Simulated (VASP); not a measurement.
# Na4LiW8O26 (a cell with a defect) (Li_i hop between voids (3.7 A)) in VASP: single point with LDA

Aim: the single point of Na4LiW8O26 (a cell with a defect) (Li_i hop between voids (3.7 A)) with LDA.

All numbers are computed with VASP 6.6.1; they aren't measurements. Logs are shortened: lines on timing, memory, paths and dates and some standing lists are left out, and cuts for length are marked.

**1. The cell of the first run**

The cell holds a defect, 39 atoms: a = 7.606 Å, b = 8.211 Å, c = 8.293 Å, α = 94.98°, β = 102.94°, γ = 90.41°.

**2. Single point, LDA**

INCAR

```
SYSTEM = Na4LiW8O26
ALGO     = Normal         ! electronic algorithm
EDIFF    = 1E-6           ! SCF threshold, eV
ENCUT    = 520            ! plane-wave cutoff, eV
GGA      = CA             ! functional
ISIF     = 2              ! what is computed and relaxed
ISMEAR   = 0              ! smearing method
LASPH    = .TRUE.         ! aspherical terms in the spheres
LCHARG   = .FALSE.        ! write CHGCAR
LREAL    = Auto         
LWAVE    = .FALSE.        ! write WAVECAR
NBANDS   = 174            ! bands
NELECT   = 298.0        
NELM     = 60             ! most SCF steps
PREC     = Accurate       ! precision mode
SIGMA    = 0.01           ! smearing width, eV
```

KPOINTS

```
Automatic mesh
0
Gamma
  1 1 1
  0.25 0.25 0.25
```

POSCAR

```
Na4LiW8O26
1.0
    7.6061955400     -0.0004700500      0.0115955600
   -0.0588766700      8.2111294800      0.0499971800
   -1.8699953900     -0.7827419400      8.0415861000
Na W O Li
4 8 26 1
Direct
    0.3562241923      0.6826635108      0.4185747797
    0.1417442631      0.3246017952      0.5701249933
    0.8497398768      0.6799135880      0.4272660872
    0.6479730870      0.3274028961      0.5613535827
    0.4821070107      0.6426642842      0.8229941476
    0.0156483514      0.3645861661      0.1655703554
    0.4370406215      0.0370884132      0.7801055507
    0.0608393049      0.9700448989      0.2084233140
    0.9790480636      0.6411954587      0.8232237201
    0.5186608748      0.3660374847      0.1652784635
    0.9291111719      0.0359331597      0.7921488124
    0.5689144817      0.9713136770      0.1964529327
    0.4687087700      0.8513490703      0.9900403860
    0.3051196495      0.9883494213      0.2155507957
    0.2125284644      0.6514487988      0.8142051741
    0.2852285690      0.3558226177      0.1743237553
    0.0148431665      0.5059811912     -0.0017590743
    0.4354336144      0.5056073494      0.6454346067
    0.0623126866      0.5017292153      0.3430635909
    0.4222871280      0.1723083382      0.6300168089
    0.0556236829      0.1824239551      0.3080013443
    0.1927179948      0.0187683051      0.7728605884
    0.0292212627      0.1558023333     -0.0013703160
    0.0754869530      0.8349226430      0.3585453010
    0.4422638070      0.8247251133      0.6804219597
    1.0271263216      0.8543352646      0.9937715572
    0.7965826312      0.9726634239      0.1636106029
    0.7236538521      0.6602658081      0.8635820488
    0.7740819332      0.3469931454      0.1249285148
    0.4828863734      0.5011782497     -0.0098569904
    0.9012056825      0.5003011246      0.6521992434
    0.5965397946      0.5069759325      0.3362763746
    0.8996447574      0.1686907082      0.6386630687
    0.5903789029      0.1844604130      0.3013328087
    0.7013061323      0.0345743303      0.8249266079
    0.4705666190      0.1527309423     -0.0051928313
    0.5983632179      0.8386494791      0.3500568793
    0.9073373705      0.8227795510      0.6872353525
    0.2489984439      0.0027092132      0.9941726882
```

Potentials or basis: VASP PAW LDA potentials, release 64 (Na_pv, W_sv, O, Li_sv).

Launch:

```bash
$ cat potpaw_LDA.64/Na_pv/POTCAR potpaw_LDA.64/W_sv/POTCAR potpaw_LDA.64/O/POTCAR potpaw_LDA.64/Li_sv/POTCAR > POTCAR
$ mpirun -np 1 vasp_std > vasp.out
```

OUTCAR:

```text
SYSTEM = Na4LiW8O26
   EDIFF = 1E-6
   ENCUT = 520
   GGA = CA
   ISIF = 2
   ISMEAR = 0
   LASPH = .TRUE.
   LREAL = Auto
   NELECT = 298.0
   NELM = 60
   PREC = Accurate

 ion  position               nearest neighbor table
   1  0.356  0.683  0.419-  25 2.33
   2  0.142  0.325  0.570-  21 2.33
   3  0.850  0.680  0.427-  38 2.31  37 2.32  32 2.33  24 2.33  19 2.37
   4  0.648  0.327  0.561-  34 2.31  33 2.32  31 2.33  20 2.33  18 2.37
   5  0.482  0.643  0.823-  18 1.74  28 1.79  30 1.88  25 1.97  15 2.04  13 2.13   7 3.30
   6  0.016  0.365  0.166-  19 1.74  29 1.79  17 1.88  21 1.97  16 2.04  23 2.13   8 3.30
   7  0.437  0.037  0.780-  20 1.72  22 1.85  25 1.87  36 1.91  35 1.96  13 2.39  39 2.55   5 3.30
                            12 3.46
   8  0.061  0.970  0.208-  24 1.72  14 1.85  21 1.87  26 1.91  27 1.96  23 2.39  39 2.55   6 3.30
                            11 3.46
   9  0.979  0.641  0.823-  31 1.74  15 1.80  17 1.88  38 1.95  28 2.05  26 2.13  11 3.29
  10  0.519  0.366  0.165-  32 1.74  16 1.80  30 1.88  34 1.96  29 2.05  36 2.13  12 3.29
  11  0.929  0.036  0.792-  33 1.73  35 1.81  38 1.87  23 1.90  22 2.05  26 2.34  39 2.66   9 3.29
                             8 3.46
  12  0.569  0.971  0.196-  37 1.73  27 1.81  34 1.87  13 1.90  14 2.05  36 2.34  39 2.66  10 3.29
                             7 3.46
  13  0.469  0.851  0.990-  12 1.90  39 2.09   5 2.13   7 2.39
  14  0.305  0.988  0.216-  39 1.80   8 1.85  12 2.05
  15  0.213  0.651  0.814-   9 1.80   5 2.04
  16  0.285  0.356  0.174-  10 1.80   6 2.04
  17  0.015  0.506  0.998-   9 1.88   6 1.88
  18  0.435  0.506  0.645-   5 1.74   4 2.37
  19  0.062  0.502  0.343-   6 1.74   3 2.37
  20  0.422  0.172  0.630-   7 1.72   4 2.33
  21  0.056  0.182  0.308-   8 1.87   6 1.97   2 2.33
  22  0.193  0.019  0.773-  39 1.81   7 1.85  11 2.05
  23  0.029  0.156  0.999-  11 1.90  39 2.10   6 2.13   8 2.39
  24  0.075  0.835  0.359-   8 1.72   3 2.33
  25  0.442  0.825  0.680-   7 1.87   5 1.97   1 2.33
  26  0.027  0.854  0.994-   8 1.91  39 2.07   9 2.13  11 2.34
  27  0.797  0.973  0.164-  12 1.81   8 1.96
  28  0.724  0.660  0.864-   5 1.79   9 2.05
  29  0.774  0.347  0.125-   6 1.79  10 2.05
  30  0.483  0.501  0.990-  10 1.88   5 1.88
  31  0.901  0.500  0.652-   9 1.74   4 2.33
  32  0.597  0.507  0.336-  10 1.74   3 2.33
  33  0.900  0.169  0.639-  11 1.73   4 2.32
  34  0.590  0.184  0.301-  12 1.87  10 1.96   4 2.31
  35  0.701  0.035  0.825-  11 1.81   7 1.96
  36  0.471  0.153  0.995-   7 1.91  39 2.08  10 2.13  12 2.34
  37  0.598  0.839  0.350-  12 1.73   3 2.32
  38  0.907  0.823  0.687-  11 1.87   9 1.95   3 2.31
  39  0.249  0.003  0.994-  14 1.80  22 1.81  26 2.07  36 2.08  13 2.09  23 2.10   8 2.55   7 2.55
                            12 2.66  11 2.66

  LATTYP: Found a triclinic cell.
 ALAT       =     9.9182230279
 B/A-ratio  =     0.7668918486
 C/A-ratio  =     0.8279197541
 COS(alpha) =     0.0072225375
 COS(beta)  =     0.0781665027
 COS(gamma) =     0.5795916092

  Lattice vectors:

 A1 = (  -5.7362001500,   0.7832119900,  -8.0531816600)
 A2 = (  -7.6061955400,   0.0004700500,  -0.0115955600)
 A3 = (  -0.0588766700,   8.2111294800,   0.0499971800)

Analysis of symmetry for initial positions (statically):
=====================================================================
 Subroutine PRICEL returns:
 Original cell was already a primitive cell.

 Routine SETGRP: Setting up the symmetry group for a
 triclinic supercell.

 Subroutine GETGRP returns: Found  1 space group operations
 (whereof  1 operations were pure point group operations)
 out of a pool of  2 trial point group operations.

The static configuration has the point symmetry C_1 .

Analysis of symmetry for dynamics (positions and initial velocities):
=====================================================================
 Subroutine PRICEL returns:
 Original cell was already a primitive cell.

 Routine SETGRP: Setting up the symmetry group for a
 triclinic supercell.

 Subroutine GETGRP returns: Found  1 space group operations
 (whereof  1 operations were pure point group operations)
 out of a pool of  2 trial point group operations.

The dynamic configuration has the point symmetry C_1 .

 Subroutine INISYM returns: Found  1 space group operations
 (whereof  1 operations are pure point group operations),
 and found     1 'primitive' translations

----------------------------------------------------------------------------------------

                                     Primitive cell

  volume of cell :     502.7170

  direct lattice vectors                    reciprocal lattice vectors
     7.606195540 -0.000470050  0.011595560     0.131425115  0.000755827  0.030635247
    -0.058876670  8.211129480  0.049997180    -0.000010536  0.121713727  0.011844770
    -1.869995390 -0.782741940  8.041586100    -0.000189443 -0.000757824  0.124235760

  length of vectors
     7.606204393  8.211492770  8.293170365     0.134950548  0.122288716  0.124238216

  position of ions in fractional coordinates (direct lattice)
     0.356224192  0.682663511  0.418574780
     0.141744263  0.324601795  0.570124993
     0.849739877  0.679913588  0.427266087
     0.647973087  0.327402896  0.561353583
     0.482107011  0.642664284  0.822994148
     0.015648351  0.364586166  0.165570355
[... 31 lines left out ...]
     0.907337371  0.822779551  0.687235352
     0.248998444  0.002709213  0.994172688

  ion indices of the primitive-cell ions
   primitive index   ion index
                 1           1
                 2           2
                 3           3
                 4           4
                 5           5
                 6           6
[... 31 lines left out ...]
                38          38
                39          39

----------------------------------------------------------------------------------------

 KPOINTS: Automatic mesh

Automatic generation of k-mesh.
 Grid dimensions read from file:
 generate k-points for:    1    1    1

 Generating k-lattice:

  Cartesian coordinates                     Fractional coordinates (reciprocal lattice)
     0.131425115  0.000755827  0.030635247     1.000000000 -0.000000000 -0.000000000
    -0.000010536  0.121713727  0.011844770    -0.000000000  1.000000000  0.000000000
    -0.000189443 -0.000757824  0.124235760     0.000000000  0.000000000  1.000000000

  Length of vectors
     0.134950548  0.122288716  0.124238216

  Shift w.r.t. Gamma in fractional coordinates (k-lattice)
     0.250000000  0.250000000  0.250000000

 Subroutine IBZKPT returns following result:
 ===========================================

 Found      1 irreducible k-points:

 Following reciprocal coordinates:
            Coordinates               Weight
  0.250000  0.250000  0.250000      2.000000
   k-points           NKPTS =      1   k-points in BZ     NKDIM =      1   number of bands    NBANDS=    174
   number of dos      NEDOS =    301   number of ions     NIONS =     39
   total plane-waves  NPLWV = 245760
   dimension x,y,z NGX =    60 NGY =   64 NGZ =   64
   dimension x,y,z NGXF=   120 NGYF=  128 NGZF=  128
   ions per type =               4   8  26   1
   NGX,Y,Z   is equivalent  to a cutoff of  13.11, 12.96, 12.83 a.u.
   NGXF,Y,Z  is equivalent  to a cutoff of  26.23, 25.91, 25.66 a.u.
 SYSTEM =  Na4LiW8O26
   PREC   = accura    normal or accurate (medium, high low for compatibility)
   ISTART =      0    job   : 0-new  1-cont  2-samecut
   ICHARG =      2    charge: 1-file 2-atom 10-const
   ISPIN  =      1    spin polarized calculation?
   LNONCOLLINEAR =      F non collinear calculations
   LSORBIT =      F    spin-orbit coupling
   LASPH  =      T    aspherical Exc in radial PAW
   ENCUT  =  520.0 eV  38.22 Ry    6.18 a.u.  14.14 15.27 15.42*2*pi/ulx,y,z
   NELM   =     60;   NELMIN=  2; NELMDL= -5     # of ELM steps
   EDIFF  = 0.1E-05   stopping-criterion for ELM
   LREAL  =      T    real-space projection
   EDIFFG = 0.1E-04   stopping-criterion for IOM
   NSW    =      0    number of steps for IOM
   IBRION =     -1    ionic relax: 0-MD 1-quasi-New 2-CG
   NFREE  =      0    steps in history (QN), initial steepest desc. (CG)
   ISIF   =      2    stress and relaxation
   ISYM   =      2    0-nonsym 1-usesym 2-fastsym
   POTIM  = 0.5000    time-step for ionic-motion
   TEBEG  =    0.0;   TEEND  =   0.0 temperature during run
   PSTRESS=    0.0 pullay stress
   NELECT =     298.0000    total number of electrons
   NUPDOWN=      -1.0000    fix difference up-down
   EMIN   =  10.00;   EMAX   =-10.00  energy-range for DOS
   EFERMI =   0.00;   METHOD = LEGACY
   ISMEAR =     0;   SIGMA  =   0.01  broadening in eV -4-tet -1-fermi 0-gaus
   EFERMI_NEDOS =   21; number of points for ismear=-14 and -15
   IALGO  =     38    algorithm
   IMIX   =      4    mixing-type and parameters
     AMIX     =   0.40;   BMIX     =  1.00
     AMIX_MAG =   1.60;   BMIX_MAG =  1.00
  volume/ion in A,a.u.               =      12.89        86.99
  Fermi-wavevector in a.u.,A,eV,Ry     =   1.375221  2.598790 25.731772  1.891232
  Thomas-Fermi vector in A             =   2.500576
   LORBIT       =      0    0 simple, 1 ext, 2 COOP (PROOUT), +10 PAW based schemes
   GGA     = CA    functional components
   LHFCALC =     F    Hartree Fock is set to
   AEXX    =    0.0000 exact exchange contribution
   IVDW    =     0    specifies the selected vdW correction
   LEPSILON=     F    determine dielectric tensor
   LRPA    =     F    only Hartree local field effects (RPA)
 non-spin polarized calculation
 Gauss-broadening in eV      SIGMA  =   0.01
  energy-cutoff  :      520.00
  volume of cell :      502.72
 maximum number of plane-waves:     13517
 NGX is ok and might be reduce to    56
   NGX = 29   NGY = 31   NGZ = 31

 number of electron     297.9999978 magnetization

 Free energy of the ion-electron system (eV)
  ---------------------------------------------------
  ext. energy  EPLUGINS =         0.00000000
  ---------------------------------------------------
  free energy    TOTEN  =      -356.04832179 eV

  energy without entropy =     -356.04832179  energy(sigma->0) =     -356.04832179

 E-fermi :   1.4823     XC(G=0): -10.5074

 val. band max:        1.2698419390   @ k =   0.2500   0.2500   0.2500
 cond. band min:       3.6133351595   @ k =   0.2500   0.2500   0.2500
 fundamental gap:      2.3434932205
 Fermi energy:         1.4822549014

 k-point     1 :       0.2500    0.2500    0.2500
  band No.  band energies     occupation
      1     -72.3803      2.00000
      2     -72.3794      2.00000
      3     -72.3543      2.00000
      4     -72.3531      2.00000
      5     -72.2687      2.00000
      6     -72.2687      2.00000
[... 153 lines left out ...]
    160       5.6776      0.00000
    161       5.7779      0.00000
 [bands above 161 left out]

------------------------ aborting loop because EDIFF is reached ----------------------------------------

  FORCE on cell =-STRESS in cart. coord.  units (eV):
  Direction    XX          YY          ZZ          XY          YZ          ZX
  --------------------------------------------------------------------------------------
  -------------------------------------------------------------------------------------
  Total       -3.4397595      0.0036330      1.2693204      0.8416967     -0.5425067      0.0435861
  in kB      -10.9626383      0.0115785      4.0453702      2.6825180     -1.7289884      0.1389105
  external PRESSURE =      -2.3018965 kB  Pullay stress =       0.0000000 kB

 VOLUME and BASIS-vectors are now :
 -----------------------------------------------------------------------------
  energy-cutoff  :      520.00
  volume of cell :      502.72
      direct lattice vectors                 reciprocal lattice vectors
     7.606195540 -0.000470050  0.011595560     0.131425115  0.000755827  0.030635247
    -0.058876670  8.211129480  0.049997180    -0.000010536  0.121713727  0.011844770
    -1.869995390 -0.782741940  8.041586100    -0.000189443 -0.000757824  0.124235760

 POSITION                                       TOTAL-FORCE (eV/Angst)
 -----------------------------------------------------------------------------------
      1.88659      5.27764      3.40427        -0.000733     -0.005069     -0.001252
     -0.00711      2.21902      4.60258        -0.000226      0.004547     -0.002077
      5.62427      5.24802      3.47974         0.001540     -0.004600      0.003750
      3.85961      2.24865      4.53806         0.000829      0.001634     -0.004437
      2.09017      4.63258      6.65590        -0.293746      0.299310      0.297369
     -0.21206      2.86406      1.34986         0.295975     -0.304434     -0.310395
[... 31 lines left out ...]
      5.56782      6.21759      5.57812        -0.024170     -0.116466     -0.269001
      0.03467     -0.75605      7.99775        -0.000815     -0.006656     -0.007315
 -----------------------------------------------------------------------------------
    total drift:                                0.005283      0.011475     -0.006246

  FREE ENERGIE OF THE ION-ELECTRON SYSTEM (eV)
  ---------------------------------------------------
  free  energy   TOTEN  =      -356.0483217891 eV

  energy  without entropy=     -356.0483217891  energy(sigma->0) =     -356.04832179
```

It took 1.7 min on 1 thread of Intel Xeon 6975P-C (Granite Rapids), shared host; peak memory 0.44 GiB.

Results:

- Free energy: -356.0483 eV
- Largest force: 0.672 eV/Å

Forces on the atoms (eV/Å):
```
Na  -0.001 -0.005 -0.001
Na   0.000  0.005 -0.002
Na   0.002 -0.005  0.004
Na   0.001  0.002 -0.004
W   -0.294  0.299  0.297
W    0.296 -0.304 -0.310
W    0.080 -0.260  0.320
W   -0.062  0.290 -0.324
W   -0.229  0.313  0.331
W    0.230 -0.319 -0.337
W    0.192 -0.291  0.309
W   -0.215  0.302 -0.294
O   -0.066 -0.107 -0.197
O    0.218  0.017  0.036
O    0.342  0.024 -0.029
O   -0.344 -0.016  0.025
O    0.029 -0.017  0.034
O   -0.005 -0.354 -0.498
O    0.002  0.346  0.494
O    0.065  0.467 -0.459
O   -0.049  0.144  0.269
O   -0.216 -0.027 -0.027
O    0.062  0.103  0.183
O   -0.059 -0.481  0.465
O    0.039 -0.125 -0.253
O    0.034 -0.087 -0.179
O    0.212  0.006 -0.073
O    0.344  0.021  0.079
O   -0.340 -0.028 -0.077
O   -0.033  0.002 -0.018
O   -0.086 -0.360 -0.463
O    0.086  0.358  0.466
O    0.020  0.469 -0.469
O    0.025  0.122  0.263
O   -0.211 -0.008  0.073
O   -0.027  0.088  0.180
O   -0.017 -0.462  0.463
O   -0.024 -0.116 -0.269
Li  -0.001 -0.007 -0.007
```

Levels at points of the mesh, in eV from the Fermi level:
```tsv
k point	band 145	band 146	band 147	band 148	band 149	band 150	band 151	band 152	band 153	band 154
(0.25, 0.25, 0.25)	-0.63	-0.60	-0.40	-0.29	-0.21	2.13	2.73	3.21	3.24	3.37
```

Caveat: the k points lie up to 0.85 Å⁻¹ apart; the cell carries a net charge on a neutralising background, which shifts energy and pressure; the cell is charged against a uniform background, so pressure and absolute levels hang on convention; the cutoff is under 1.25 times the usual one of these potentials, so pressure, stress and relaxed cells hold a basis-set (Pulay) error; spin-orbit coupling is left out, which moves the levels of the heavy elements.
